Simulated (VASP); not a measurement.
# Co₃Ge₂: relaxation of the cell

Co₃Ge₂, P-6m2 (no. 187), 5 atoms in the cell. PBEsol; PAW potentials Ge_d, Co (PBE set).

## Input

INCAR.step1:
```
SYSTEM = Co3Ge2
  PREC = Accurate
  ENCUT = 560
  EDIFF = 1E-8
  ISMEAR = 1
  SIGMA = 0.2
  LREAL = .FALSE.
  LASPH = .TRUE.
  ALGO = Normal
  NELM = 120
  LWAVE = .FALSE.
  LCHARG = .FALSE.
  GGA = PS
  ISPIN = 2
  MAGMOM = 0 0 2 2 2
  LORBIT = 11
  LMAXMIX = 4
  IBRION = 2
  ISIF = 3
  NSW = 60
  EDIFFG = -0.005
  KPAR = 4
```

INCAR.step2, as INCAR.step1 but for:
```
- IBRION = 2
- EDIFFG = -0.005
+ IBRION = 1
+ EDIFFG = -0.001
```

KPOINTS:
```
k-points
0
Gamma
  12 12 10
```

POSCAR.step1:
```
Co3Ge2
1.0
    3.9024008337      0.0000000000      0.0000000000
   -1.9512004168      3.3795782577      0.0000000000
    0.0000000000      0.0000000000      4.8403203300
Ge Co
2 3
Direct
    0.3333333333      0.6666666667      0.5000000000
    0.0000000000      0.0000000000      0.0000000000
    0.0000000000      0.0000000000      0.5000000000
    0.6666666667      0.3333333333      0.7577302100
    0.6666666667      0.3333333333      0.2422697900
```

Commands (each step's output is kept before the next begins):
```
cat potpaw_PBE.64/Ge_d/POTCAR potpaw_PBE.64/Co/POTCAR > POTCAR
cp INCAR.step1 INCAR
cp POSCAR.step1 POSCAR
mpirun -np 4 vasp_std > vasp.out
cp CONTCAR POSCAR
cp INCAR.step2 INCAR
mpirun -np 4 vasp_std > vasp.out
```

## Result

- Volume (A^3): 62.246
- Pressure left (GPa): 0.00
- Ionic steps: 10
- SCF steps in all: 124

Ionic steps (each pass sets up its plane waves anew for its first cell):

| Pass | Step | Energy (eV) | Largest force (eV/A) | Volume (A^3/atom) | Pressure (GPa) | SCF steps |
|---|---|---|---|---|---|---|
| 1 | 1 | -33.89408 | 0.0029 | 12.7673 | -4.49 | 22 |
| 1 | 2 | -33.88964 | 0.0137 | 12.1175 | 5.45 | 15 |
| 1 | 3 | -33.91705 | 0.0016 | 12.4498 | -0.02 | 13 |
| 1 | 4 | -33.91705 | 0.0018 | 12.4435 | 0.08 | 10 |
| 1 | 5 | -33.91706 | 0.0006 | 12.4535 | -0.07 | 10 |
| 1 | 6 | -33.91707 | 0.0009 | 12.4509 | -0.04 | 8 |
| 1 | 7 | -33.91707 | 0.0002 | 12.4483 | 0.00 | 8 |
| 2 | 8 | -33.91664 | 0.0002 | 12.4483 | 0.02 | 22 |
| 2 | 9 | -33.91664 | 0.0000 | 12.4506 | -0.02 | 8 |
| 2 | 10 | -33.91664 | 0.0000 | 12.4493 | -0.00 | 8 |

The volume after each pass is 12.4483, 12.4493 A^3/atom.

Limits: The moments start parallel; another order may lie lower.

VASP 6.6.1 took 678 s on 4 cores (Intel Xeon 6975P-C (Granite Rapids)), a shared host.
